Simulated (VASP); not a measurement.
# FeI2 (P-3m1) in VASP: notebook, part 2 of 2

VASP 6.6.1. The steps go on from the part before.

## Step 3: Single point, PBEsol (volume scaled by 0.74, no spin polarisation, PAW files)

Contents of INCAR:

```
ALGO = Normal ; EDIFF = 1E-6
ENCUT = 520 ; GGA = PS
ISIF = 2 ; ISMEAR = -1
LASPH = T ; LCHARG = F
LREAL = F ; LWAVE = F
NBANDS = 18 ; NELM = 60
PREC = Accurate ; SIGMA = 0.05
```

Contents of KPOINTS:

```
k-points
0
Gamma
  8 8 5
```

Contents of POSCAR:

```
FeI2
1.0
    3.6541968454      0.0000000000      0.0000000000
   -1.8270984227      3.1646272986      0.0000000000
    0.0000000000      0.0000000000      6.1054031451
Fe I
1 2
Direct
    0.0000000000      0.0000000000      0.0000000000
    0.3333333333      0.6666666667      0.2500000000
    0.6666666667      0.3333333333      0.7500000000
```

Potentials or basis: VASP PAW PBE potentials, release 64 (Fe, I).

Launch:

```console
$ cat potpaw_PBE.64/Fe/POTCAR potpaw_PBE.64/I/POTCAR > POTCAR
$ mpirun -np 1 vasp_std > vasp.out
```

OUTCAR:

```text
EDIFF = 1E-6
   ENCUT = 520
   GGA = PS
   ISIF = 2
   ISMEAR = -1
   LASPH = T
   LREAL = F
   NELM = 60
   PREC = Accurate

 ion  position               nearest neighbor table
   1  0.000  0.000  0.000-   2 2.60   3 2.60   3 2.60   2 2.60   3 2.60   2 2.60
   2  0.333  0.667  0.250-   1 2.60   1 2.60   1 2.60
   3  0.667  0.333  0.750-   1 2.60   1 2.60   1 2.60

  LATTYP: Found a hexagonal cell.
 ALAT       =     3.6541968454
 C/A-ratio  =     1.6707920792

  Lattice vectors:

[... 677 lines left out ...]
      5       2.7222      2.00000
      6       3.1085      2.00000
[... 10 lines left out ...]
     17      14.5983      0.00000
     18      15.3716      0.00000

 [... further k-points ...]
[... 5 lines left out ...]
  --------------------------------------------------------------------------------------
  -------------------------------------------------------------------------------------
  Total        1.7454821      1.7454821     -1.8520167      0.0000000      0.0000000      0.0000000
  in kB       39.6092973     39.6092973    -42.0268283      0.0000000      0.0000000      0.0000000
  external PRESSURE =      12.3972554 kB  Pullay stress =       0.0000000 kB

 VOLUME and BASIS-vectors are now :
 -----------------------------------------------------------------------------
  energy-cutoff  :      520.00
  volume of cell :       70.60
      direct lattice vectors                 reciprocal lattice vectors
     3.654196845  0.000000000  0.000000000     0.273657945  0.157996488  0.000000000
    -1.827098423  3.164627299  0.000000000     0.000000000  0.315992977  0.000000000
     0.000000000  0.000000000  6.105403145     0.000000000  0.000000000  0.163789348

 POSITION                                       TOTAL-FORCE (eV/Angst)
 -----------------------------------------------------------------------------------
      0.00000      0.00000      0.00000        -0.000000      0.000000      0.000000
     -0.00000      2.10975      1.52635        -0.000000      0.000000     -1.256537
      1.82710      1.05488      4.57905         0.000000     -0.000000      1.256537
 -----------------------------------------------------------------------------------
    total drift:                               -0.000000     -0.000000     -0.000000

  FREE ENERGIE OF THE ION-ELECTRON SYSTEM (eV)
  ---------------------------------------------------
  free  energy   TOTEN  =       -12.0871800522 eV

  energy  without entropy=      -12.0784054863  energy(sigma->0) =      -12.08279277
```

stdout:

```text
POSCAR found type information on POSCAR FeI
 POSCAR found :  2 types and       3 ions
 scaLAPACK will be used
 -----------------------------------------------------------------------------
|                                                                             |
|                                                                             |
|     You enforced a specific xc type in the INCAR file but a different       |
|     I HOPE YOU KNOW WHAT YOU ARE DOING!                                     |
|                                                                             |
 -----------------------------------------------------------------------------

 LDA part: xc-table for (Slater+PW92), standard interpolation
 POSCAR, INCAR and KPOINTS ok, starting setup
 FFT: planning ... GRIDC
 FFT: planning ... GRID_SOFT
 FFT: planning ... GRID
 WAVECAR not read
 entering main loop
```

Wall time 21 s (1 thread of Intel Xeon 6975P-C (Granite Rapids), shared host); peak memory 0.21 GiB.

Results:

| Item | Value |
| --- | --- |
| Free energy | -12.0872 eV |
| Pressure | 1.2 GPa |
| Largest force | 1.257 eV/Å |
| Band gap on the k mesh | 0.14 eV, indirect (least direct gap 0.23 eV) |

Forces in eV/Å, atoms in the order of the input:
```
Fe   0.000  0.000  0.000
I    0.000  0.000 -1.257
I    0.000  0.000  1.257
```

Levels at points of the mesh, in eV from the valence-band top:
```tsv
k point	band 8	band 9	band 10	band 11	band 12	band 13	band 14	band 15
(0.00, 0.00, 0.00)	-1.03	-0.91	-0.91	-0.89	1.17	1.17	4.01	4.63
(0.50, 0.00, 0.00)	-3.29	-1.20	-0.31	-0.26	0.56	1.25	3.83	4.45
```

Caveat: the PAW data sets were made with another functional, which shifts forces and pressure a little; spin-orbit coupling is left out, which moves the levels of the heavy elements; an odd mesh through Γ misses points on the zone boundary, where band edges often lie; the cell's inner coordinates are idealised or old, which leaves forces on the atoms; this functional lacks dispersion, which binds the layers, so the pressure and a relaxed spacing across them are unreliable.

## Step 4: Single point, PBEsol (volume scaled by 0.8, no spin polarisation, PAW files)

Contents of INCAR:

```
SYSTEM = FeI2
PREC = Accurate ; ENCUT = 520
EDIFF = 1E-6 ; ISMEAR = -1
SIGMA = 0.05 ; LREAL = .False.
LASPH = .True. ; NELM = 100
ALGO = Normal ; ISIF = 2
LWAVE = .False. ; LCHARG = .False.
GGA = PS ; NBANDS = 18
```

Contents of KPOINTS:

```
regular mesh
0
Gamma
  8 8 5
  0 0 0
```

Contents of POSCAR:

```
FeI2
1.0
    3.7504037776      0.0000000000      0.0000000000
   -1.8752018888      3.2479449458      0.0000000000
    0.0000000000      0.0000000000      6.2661449254
Fe I
1 2
Direct
    0.0000000000      0.0000000000      0.0000000000
    0.3333333333      0.6666666667      0.2500000000
    0.6666666667      0.3333333333      0.7500000000
```

Launch:

```console
$ cat potpaw_PBE.64/Fe/POTCAR potpaw_PBE.64/I/POTCAR > POTCAR
$ mpirun -np 1 vasp_std > vasp.out
```

Wall time 23 s (1 thread of Intel Xeon 6975P-C (Granite Rapids), shared host); peak memory 0.21 GiB.

The run converged. Its results:

- Free energy: -12.0373 eV
- Pressure: -3.6 GPa
- Largest force: 1.585 eV/Å
- Band gap on the k mesh: 0.14 eV, indirect (least direct gap 0.20 eV)

Forces on the atoms (eV/Å):
```
Fe   0.000  0.000  0.000
I    0.000  0.000 -1.585
I    0.000  0.000  1.585
```

Stress tensor (GPa, compression positive):
```
-1.52  0.00  0.00
 0.00 -1.52  0.00
 0.00  0.00 -7.88
```

Levels at points of the mesh, in eV from the valence-band top:
```csv
k point,band 7,band 8,band 9,band 10,band 11,band 12,band 13,band 14,band 15,band 16
"(0.00, 0.00, 0.00)",-1.13,-1.13,-0.75,-0.75,-0.73,1.00,1.00,3.97,4.04,6.51
"(0.50, 0.00, 0.00)",-3.12,-3.11,-1.02,-0.24,-0.20,0.55,1.07,3.64,4.41,4.77
```

Caveat: the PAW data sets were made with another functional, which shifts forces and pressure a little; spin-orbit coupling is left out, which moves the levels of the heavy elements; an odd mesh through Γ misses points on the zone boundary, where band edges often lie; the cell's inner coordinates are idealised or old, which leaves forces on the atoms; this functional lacks dispersion, which binds the layers, so the pressure and a relaxed spacing across them are unreliable.

## Step 5: Single point, PBEsol (volume scaled by 0.86, no spin polarisation, PAW files)

INCAR is that of step 4.

KPOINTS is that of step 4.

Contents of POSCAR:

```
FeI2
1.0
    3.8419129069      0.0000000000      0.0000000000
   -1.9209564534      3.3271941765      0.0000000000
    0.0000000000      0.0000000000      6.4190376538
Fe I
1 2
Direct
    0.0000000000      0.0000000000      0.0000000000
    0.3333333333      0.6666666667      0.2500000000
    0.6666666667      0.3333333333      0.7500000000
```

Launch:

```console
$ cat potpaw_PBE.64/Fe/POTCAR potpaw_PBE.64/I/POTCAR > POTCAR
$ mpirun -np 1 vasp_std > vasp.out
```

Wall time 26 s (1 thread of Intel Xeon 6975P-C (Granite Rapids), shared host); peak memory 0.23 GiB.

The run converged. Its results:

```
Free energy            : -11.8497 eV
Pressure               : -6.6 GPa
Largest force          : 1.794 eV/Å
Band gap on the k mesh : 0.14 eV, indirect (least direct gap 0.18 eV)
```

Forces in eV/Å, atoms in the order of the input:
```
Fe   0.000  0.000  0.000
I    0.000  0.000 -1.794
I    0.000  0.000  1.794
```

Stress tensor (GPa, compression positive):
```
-4.94  0.00  0.00
 0.00 -4.94  0.00
 0.00  0.00 -9.95
```

Levels at points of the mesh, in eV from the valence-band top:
```csv
k point,band 8,band 9,band 10,band 11,band 12,band 13,band 14,band 15
"(0.00, 0.00, 0.00)",-1.19,-0.63,-0.63,-0.61,0.86,0.86,3.57,3.95
"(0.50, 0.00, 0.00)",-2.92,-0.87,-0.19,-0.15,0.53,0.92,3.47,4.38
```

Caveat: the PAW data sets were made with another functional, which shifts forces and pressure a little; spin-orbit coupling is left out, which moves the levels of the heavy elements; an odd mesh through Γ misses points on the zone boundary, where band edges often lie; the cell's inner coordinates are idealised or old, which leaves forces on the atoms; this functional lacks dispersion, which binds the layers, so the pressure and a relaxed spacing across them are unreliable.

## Step 6: Single point, PBEsol (volume scaled by 0.92, no spin polarisation, PAW files)

Contents of INCAR:

```
SYSTEM = FeI2
  ALGO = Normal
  EDIFF = 1E-6
  ENCUT = 520
  GGA = PS
  ISIF = 2
  ISMEAR = -1
  LASPH = .TRUE.
  LCHARG = .TRUE.
  LELF = .TRUE.
  LREAL = .FALSE.
  LVHAR = .TRUE.
  LWAVE = .FALSE.
  NBANDS = 18
  NELM = 80
  PREC = Accurate
  SIGMA = 0.05
```

Contents of KPOINTS:

```
k-points
0
G
  8 8 5
  0 0 0
```

Contents of POSCAR:

```
FeI2
1.0
    3.9292588579      0.0000000000      0.0000000000
   -1.9646294290      3.4028379890      0.0000000000
    0.0000000000      0.0000000000      6.5649745770
Fe I
1 2
Direct
    0.0000000000      0.0000000000      0.0000000000
    0.3333333333      0.6666666667      0.2500000000
    0.6666666667      0.3333333333      0.7500000000
```

Potentials or basis: VASP PAW PBE potentials, release 64 (Fe, I).

Launch:

```console
$ cat potpaw_PBE.64/Fe/POTCAR potpaw_PBE.64/I/POTCAR > POTCAR
$ mpirun -np 1 vasp_std > vasp.out
```

It took 32 s on 1 thread of Intel Xeon 6975P-C (Granite Rapids), shared host; peak memory 0.24 GiB.

Results (log left out):

```
Free energy            : -11.5789 eV
Pressure               : -8.4 GPa
Largest force          : 1.923 eV/Å
Band gap on the k mesh : 0.14 eV, indirect (least direct gap 0.15 eV)
```

Forces on the atoms (eV/Å):
```
Fe   0.000  0.000  0.000
I    0.000  0.000 -1.923
I    0.000  0.000  1.923
```

Stress tensor (GPa, compression positive):
```
 -7.07   0.00   0.00
  0.00  -7.07   0.00
  0.00   0.00 -11.03
```

Levels at points of the mesh, in eV from the valence-band top:
| k point | band 9 | band 10 | band 11 | band 12 | band 13 | band 14 |
| --- | --- | --- | --- | --- | --- | --- |
| (0.00, 0.00, 0.00) | -0.53 | -0.53 | -0.51 | 0.75 | 0.75 | 3.20 |
| (0.50, 0.00, 0.00) | -0.74 | -0.15 | -0.12 | 0.50 | 0.79 | 3.33 |

Caveat: the PAW data sets were made with another functional, which shifts forces and pressure a little; spin-orbit coupling is left out, which moves the levels of the heavy elements; an odd mesh through Γ misses points on the zone boundary, where band edges often lie; the cell's inner coordinates are idealised or old, which leaves forces on the atoms; this functional lacks dispersion, which binds the layers, so the pressure and a relaxed spacing across them are unreliable. Spin polarisation is off, so any magnetic state and its effect on volume and gap are missing.

## Step 7: Overview

| cell | gap on the mesh (eV) | pressure (GPa) | largest force (eV/Å) |
| --- | --- | --- | --- |
| volume scaled by 0.66, no spin polarisation, PAW files | 0.14 | 12.8 | 0.52 |
| volume scaled by 0.74, no spin polarisation, PAW files | 0.14 | 1.2 | 1.26 |
| volume scaled by 0.8, no spin polarisation, PAW files | 0.14 | -3.6 | 1.59 |
| volume scaled by 0.86, no spin polarisation, PAW files | 0.14 | -6.6 | 1.79 |
| volume scaled by 0.92, no spin polarisation, PAW files | 0.14 | -8.4 | 1.92 |

Alike in all rows: task single point; level PBEsol; potentials or basis VASP PAW PBE potentials, release 64 (Fe, I); no spin polarisation; k mesh 8 × 8 × 5; cutoff (eV) 520; smearing fermi-dirac 0.05 eV.

Caveats: the PAW data sets were made with another functional, which shifts forces and pressure a little; spin-orbit coupling is left out, which moves the levels of the heavy elements; an odd mesh through Γ misses points on the zone boundary, where band edges often lie; the cell's inner coordinates are idealised or old, which leaves forces on the atoms; this functional lacks dispersion, which binds the layers, so the pressure and a relaxed spacing across them are unreliable.

Total energies depend on the potentials used, so only differences within one code and one set of settings carry meaning.
